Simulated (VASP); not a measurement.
# In2Au (Fm-3m) in VASP: single point with PBEsol

Aim: the single point of In2Au with PBEsol.

Program: VASP 6.6.1. These are calculated values, not measurements. Logs are shortened: lines on timing, memory, paths and dates and some standing lists are left out, and cuts for length are marked.

## (1) The cell of the first run

It takes space group Fm-3m (No. 225, cubic). Conventional cell: a = 6.427 Å, b = 6.427 Å, c = 6.427 Å, α = 90.00°, β = 90.00°, γ = 90.00°. In (site symmetry -43m) has 4 Au at 2.78 Å and 6 In at 3.21 Å within 3.7 Å. Within 3.7 Å of Au (site symmetry m-3m) lie 8 In at 2.78 Å.

## (2) Single point, PBEsol (Al replaced by In, lengths x 1.067, strained)

The input, INCAR:

```
SYSTEM = In2Au
ALGO     = Normal         ! electronic algorithm
EDIFF    = 1E-6           ! SCF threshold, eV
ENCUT    = 500            ! plane-wave cutoff, eV
GGA      = PS             ! functional
GGA_COMPAT= .FALSE.      
ISIF     = 2              ! what is computed and relaxed
ISMEAR   = 0              ! smearing method
LASPH    = .TRUE.         ! aspherical terms in the spheres
LCHARG   = .FALSE.        ! write CHGCAR
LREAL    = .FALSE.        ! projectors in reciprocal space
LWAVE    = .FALSE.        ! write WAVECAR
NBANDS   = 26             ! bands
NELM     = 120            ! most SCF steps
PREC     = Accurate       ! precision mode
SIGMA    = 0.1            ! smearing width, eV
```

The input, KPOINTS:

```
k-points
0
G
  12 12 12
  0 0 0
```

The input, POSCAR:

```
In2Au
1.0
    0.0000000000      3.2133440000      3.2133440000
    3.2133440000      0.0000000000      3.2133440000
    3.2133440000      3.2133440000      0.0000000000
In Au
2 1
Direct
    0.2500000000      0.2500000000      0.2500000000
    0.7500000000      0.7500000000      0.7500000000
    0.0000000000      0.0000000000      0.0000000000
```

Potentials or basis: VASP PAW PBE potentials, release 64 (In_d, Au).

Run with:

```console
$ cat potpaw_PBE.64/In_d/POTCAR potpaw_PBE.64/Au/POTCAR > POTCAR
$ mpirun -np 1 vasp_std > vasp.out
```

OUTCAR:

```text
SYSTEM = In2Au
   EDIFF = 1E-6
   ENCUT = 500
   GGA = PS
   ISIF = 2
   ISMEAR = 0
   LASPH = .TRUE.
   LREAL = .FALSE.
   NELM = 120
   PREC = Accurate

 ion  position               nearest neighbor table
   1  0.250  0.250  0.250-   3 2.78   3 2.78   3 2.78   3 2.78   2 3.21   2 3.21   2 3.21   2 3.21
                             2 3.21   2 3.21
   2  0.750  0.750  0.750-   3 2.78   3 2.78   3 2.78   3 2.78   1 3.21   1 3.21   1 3.21   1 3.21
                             1 3.21   1 3.21
   3  0.000  0.000  0.000-   1 2.78   2 2.78   2 2.78   2 2.78   2 2.78   1 2.78   1 2.78   1 2.78

  LATTYP: Found a face centered cubic cell.
 ALAT       =     6.4266880000

  Lattice vectors:

 A1 = (   0.0000000000,   3.2133440000,   3.2133440000)
 A2 = (   3.2133440000,   0.0000000000,   3.2133440000)
 A3 = (   3.2133440000,   3.2133440000,   0.0000000000)

Analysis of symmetry for initial positions (statically):
=====================================================================
 Subroutine PRICEL returns:
 Original cell was already a primitive cell.

 Routine SETGRP: Setting up the symmetry group for a
 face centered cubic supercell.

 Subroutine GETGRP returns: Found 48 space group operations
 (whereof 48 operations were pure point group operations)
 out of a pool of 48 trial point group operations.

The static configuration has the point symmetry O_h .

Analysis of symmetry for dynamics (positions and initial velocities):
=====================================================================
 Subroutine PRICEL returns:
 Original cell was already a primitive cell.

 Routine SETGRP: Setting up the symmetry group for a
 face centered cubic supercell.

 Subroutine GETGRP returns: Found 48 space group operations
 (whereof 48 operations were pure point group operations)
 out of a pool of 48 trial point group operations.

The dynamic configuration has the point symmetry O_h .

 Subroutine INISYM returns: Found 48 space group operations
 (whereof 48 operations are pure point group operations),
 and found     1 'primitive' translations

----------------------------------------------------------------------------------------

                                     Primitive cell

  volume of cell :      66.3593

  direct lattice vectors                    reciprocal lattice vectors
     0.000000000  3.213344000  3.213344000    -0.155601143  0.155601143  0.155601143
     3.213344000  0.000000000  3.213344000     0.155601143 -0.155601143  0.155601143
     3.213344000  3.213344000  0.000000000     0.155601143  0.155601143 -0.155601143

  length of vectors
     4.544354665  4.544354665  4.544354665     0.269509086  0.269509086  0.269509086

  position of ions in fractional coordinates (direct lattice)
     0.250000000  0.250000000  0.250000000
     0.750000000  0.750000000  0.750000000
     0.000000000  0.000000000  0.000000000

  ion indices of the primitive-cell ions
   primitive index   ion index
                 1           1
                 2           2
                 3           3

----------------------------------------------------------------------------------------

 KPOINTS: k-points

Automatic generation of k-mesh.
 Grid dimensions read from file:
 generate k-points for:   12   12   12

 Generating k-lattice:

  Cartesian coordinates                     Fractional coordinates (reciprocal lattice)
    -0.012966762  0.012966762  0.012966762     0.083333333  0.000000000  0.000000000
     0.012966762 -0.012966762  0.012966762     0.000000000  0.083333333  0.000000000
     0.012966762  0.012966762 -0.012966762     0.000000000  0.000000000  0.083333333

  Length of vectors
     0.022459090  0.022459090  0.022459090

  Shift w.r.t. Gamma in fractional coordinates (k-lattice)
     0.000000000  0.000000000  0.000000000

 Subroutine IBZKPT returns following result:
 ===========================================

 Found     72 irreducible k-points:

 Following reciprocal coordinates:
            Coordinates               Weight
  0.000000  0.000000  0.000000      1.000000
  0.083333  0.000000  0.000000      8.000000
  0.166667  0.000000  0.000000      8.000000
  0.250000  0.000000  0.000000      8.000000
  0.333333  0.000000  0.000000      8.000000
  0.416667  0.000000  0.000000      8.000000
[... 16 lines left out ...]
  0.500000  0.166667  0.000000     24.000000
 -0.416667  0.166667  0.000000     24.000000
 [... further k-points ...]
   k-points           NKPTS =     72   k-points in BZ     NKDIM =     72   number of bands    NBANDS=     26
   number of dos      NEDOS =    301   number of ions     NIONS =      3
   total plane-waves  NPLWV =  46656
   dimension x,y,z NGX =    36 NGY =   36 NGZ =   36
   dimension x,y,z NGXF=    72 NGYF=   72 NGZF=   72
   ions per type =               2   1
   NGX,Y,Z   is equivalent  to a cutoff of  13.17, 13.17, 13.17 a.u.
   NGXF,Y,Z  is equivalent  to a cutoff of  26.34, 26.34, 26.34 a.u.
 SYSTEM =  In2Au
   PREC   = accura    normal or accurate (medium, high low for compatibility)
   ISTART =      0    job   : 0-new  1-cont  2-samecut
   ICHARG =      2    charge: 1-file 2-atom 10-const
   ISPIN  =      1    spin polarized calculation?
   LNONCOLLINEAR =      F non collinear calculations
   LSORBIT =      F    spin-orbit coupling
   LASPH  =      T    aspherical Exc in radial PAW
   ENCUT  =  500.0 eV  36.75 Ry    6.06 a.u.   8.29  8.29  8.29*2*pi/ulx,y,z
   NELM   =    120;   NELMIN=  2; NELMDL= -5     # of ELM steps
   EDIFF  = 0.1E-05   stopping-criterion for ELM
   LREAL  =      F    real-space projection
   EDIFFG = 0.1E-04   stopping-criterion for IOM
   NSW    =      0    number of steps for IOM
   IBRION =     -1    ionic relax: 0-MD 1-quasi-New 2-CG
   NFREE  =      0    steps in history (QN), initial steepest desc. (CG)
   ISIF   =      2    stress and relaxation
   ISYM   =      2    0-nonsym 1-usesym 2-fastsym
   POTIM  = 0.5000    time-step for ionic-motion
   TEBEG  =    0.0;   TEEND  =   0.0 temperature during run
   PSTRESS=    0.0 pullay stress
   NELECT =      37.0000    total number of electrons
   NUPDOWN=      -1.0000    fix difference up-down
   EMIN   =  10.00;   EMAX   =-10.00  energy-range for DOS
   EFERMI =   0.00;   METHOD = LEGACY
   ISMEAR =     0;   SIGMA  =   0.10  broadening in eV -4-tet -1-fermi 0-gaus
   EFERMI_NEDOS =   21; number of points for ismear=-14 and -15
   IALGO  =     38    algorithm
   IMIX   =      4    mixing-type and parameters
     AMIX     =   0.40;   BMIX     =  1.00
     AMIX_MAG =   1.60;   BMIX_MAG =  1.00
  volume/ion in A,a.u.               =      22.12       149.27
  Fermi-wavevector in a.u.,A,eV,Ry     =   1.347436  2.546285 24.702521  1.815584
  Thomas-Fermi vector in A             =   2.475187
   LORBIT       =      0    0 simple, 1 ext, 2 COOP (PROOUT), +10 PAW based schemes
   GGA     = PS    functional components
   LHFCALC =     F    Hartree Fock is set to
   AEXX    =    0.0000 exact exchange contribution
   IVDW    =     0    specifies the selected vdW correction
   LEPSILON=     F    determine dielectric tensor
   LRPA    =     F    only Hartree local field effects (RPA)
 non-spin polarized calculation
 Gauss-broadening in eV      SIGMA  =   0.10
  energy-cutoff  :      500.00
  volume of cell :       66.36
 maximum number of plane-waves:      1708
 NGX is ok and might be reduce to    36
   NGX = 17   NGY = 17   NGZ = 17

 number of electron      37.0000000 magnetization

 Free energy of the ion-electron system (eV)
  ---------------------------------------------------
  ext. energy  EPLUGINS =         0.00000000
  ---------------------------------------------------
  free energy    TOTEN  =       -10.59901704 eV

  energy without entropy =      -10.59343080  energy(sigma->0) =      -10.59622392

 E-fermi :   8.4778     XC(G=0): -11.1054

 val. band max:        8.4694234757   @ k =  -0.0833   0.0833   0.0000
 cond. band min:       8.5331477613   @ k =   0.2500   0.1667   0.0000
 fundamental gap:      0.0637242856
 Fermi energy:         8.4777983547

 k-point     1 :       0.0000    0.0000    0.0000
  band No.  band energies     occupation
      1      -6.5007      2.00000
      2      -6.5007      2.00000
      3      -6.3309      2.00000
      4      -6.3309      2.00000
      5      -6.3309      2.00000
      6      -6.0203      2.00000
[... 18 lines left out ...]
     25      14.0365      0.00000
     26      14.0365      0.00000

 k-point     2 :       0.0833    0.0000    0.0000
  band No.  band energies     occupation
      1      -6.4890      2.00000
      2      -6.4890      2.00000
      3      -6.3318      2.00000
      4      -6.3255      2.00000
      5      -6.3255      2.00000
      6      -6.0251      2.00000
[... 18 lines left out ...]
     25      14.0707      0.00000
     26      14.0707      0.00000

 k-point     3 :       0.1667    0.0000    0.0000
  band No.  band energies     occupation
      1      -6.4549      2.00000
      2      -6.4549      2.00000
      3      -6.3309      2.00000
      4      -6.3093      2.00000
      5      -6.3093      2.00000
      6      -6.0393      2.00000
[... 18 lines left out ...]
     25      14.4332      0.00000
     26      14.4332      0.00000

 k-point     4 :       0.2500    0.0000    0.0000
  band No.  band energies     occupation
      1      -6.4008      2.00000
      2      -6.4008      2.00000
      3      -6.3218      2.00000
      4      -6.2837      2.00000
      5      -6.2837      2.00000
      6      -6.0624      2.00000
[... 18 lines left out ...]
     25      15.2106      0.00000
     26      15.2106      0.00000
[... 496 lines left out ...]
      1      -6.3769      2.00000
      2      -6.3393      2.00000
      3      -6.2106      2.00000
      4      -6.2097      2.00000
      5      -6.2062      2.00000
      6      -6.1522      2.00000
[... 18 lines left out ...]
     25      17.8305      0.00000
     26      17.8552      0.00000

 k-point    23 :       0.5000    0.1667    0.0000
  band No.  band energies     occupation
      1      -6.3102      2.00000
      2      -6.3053      2.00000
      3      -6.2184      2.00000
      4      -6.1940      2.00000
      5      -6.1796      2.00000
      6      -6.1565      2.00000
[... 18 lines left out ...]
     25      17.9349      0.00000
     26      18.0409      0.00000

 k-point    24 :      -0.4167    0.1667    0.0000
  band No.  band energies     occupation
      1      -6.2929      2.00000
      2      -6.2682      2.00000
      3      -6.2350      2.00000
      4      -6.2212      2.00000
      5      -6.1971      2.00000
      6      -6.1365      2.00000
[... 18 lines left out ...]
     25      16.8346      0.00000
     26      17.0933      0.00000

 [... further k-points ...]

------------------------ aborting loop because EDIFF is reached ----------------------------------------

  FORCE on cell =-STRESS in cart. coord.  units (eV):
  Direction    XX          YY          ZZ          XY          YZ          ZX
  --------------------------------------------------------------------------------------
  -------------------------------------------------------------------------------------
  Total        1.6836907      1.6836907      1.6836907     -0.0000000     -0.0000000      0.0000000
  in kB       40.6509999     40.6509999     40.6509999     -0.0000000     -0.0000000      0.0000000
  external PRESSURE =      40.6509999 kB  Pullay stress =       0.0000000 kB

 VOLUME and BASIS-vectors are now :
 -----------------------------------------------------------------------------
  energy-cutoff  :      500.00
  volume of cell :       66.36
      direct lattice vectors                 reciprocal lattice vectors
     0.000000000  3.213344000  3.213344000    -0.155601143  0.155601143  0.155601143
     3.213344000  0.000000000  3.213344000     0.155601143 -0.155601143  0.155601143
     3.213344000  3.213344000  0.000000000     0.155601143  0.155601143 -0.155601143

 POSITION                                       TOTAL-FORCE (eV/Angst)
 -----------------------------------------------------------------------------------
      1.60667      1.60667      1.60667         0.000000      0.000000      0.000000
      4.82002      4.82002      4.82002        -0.000000     -0.000000     -0.000000
      0.00000      0.00000      0.00000         0.000000      0.000000     -0.000000
 -----------------------------------------------------------------------------------
    total drift:                                0.000000      0.000000      0.000000

  FREE ENERGIE OF THE ION-ELECTRON SYSTEM (eV)
  ---------------------------------------------------
  free  energy   TOTEN  =       -10.5990170447 eV

  energy  without entropy=      -10.5934307973  energy(sigma->0) =      -10.59622392
```

Wall time 3.2 min (1 thread of Intel Xeon 8481C, shared host); peak memory 0.28 GiB.

What came out:

```yaml
Free_energy: -10.5990 eV
Pressure: 4.1 GPa
Band_gap_on_the_k_mesh: zero (an odd number of electrons rules out a gap without spin polarisation)
```

Levels at points of the mesh, in eV from the Fermi level:
```csv
k point,band 17,band 18,band 19,band 20,band 21,band 22
"(0.00, 0.00, 0.00)",0.44,3.13,3.13,3.13,3.76,3.76
"(0.50, 0.00, 0.00)",-4.86,0.78,0.78,1.90,2.76,3.67
"(0.50, 0.50, 0.00)",-4.42,-2.09,-2.09,-0.16,2.37,9.24
```

Caveat: the cell differs from its parent crystal (Al replaced by In, lengths x 1.067, strained); the cell stands under pressure; the PAW data sets were made with another functional, which shifts forces and pressure a little; spin-orbit coupling is left out, which moves the levels of the heavy elements.

The gap in the log of VASP goes by the Fermi energy; the results here count the filled bands.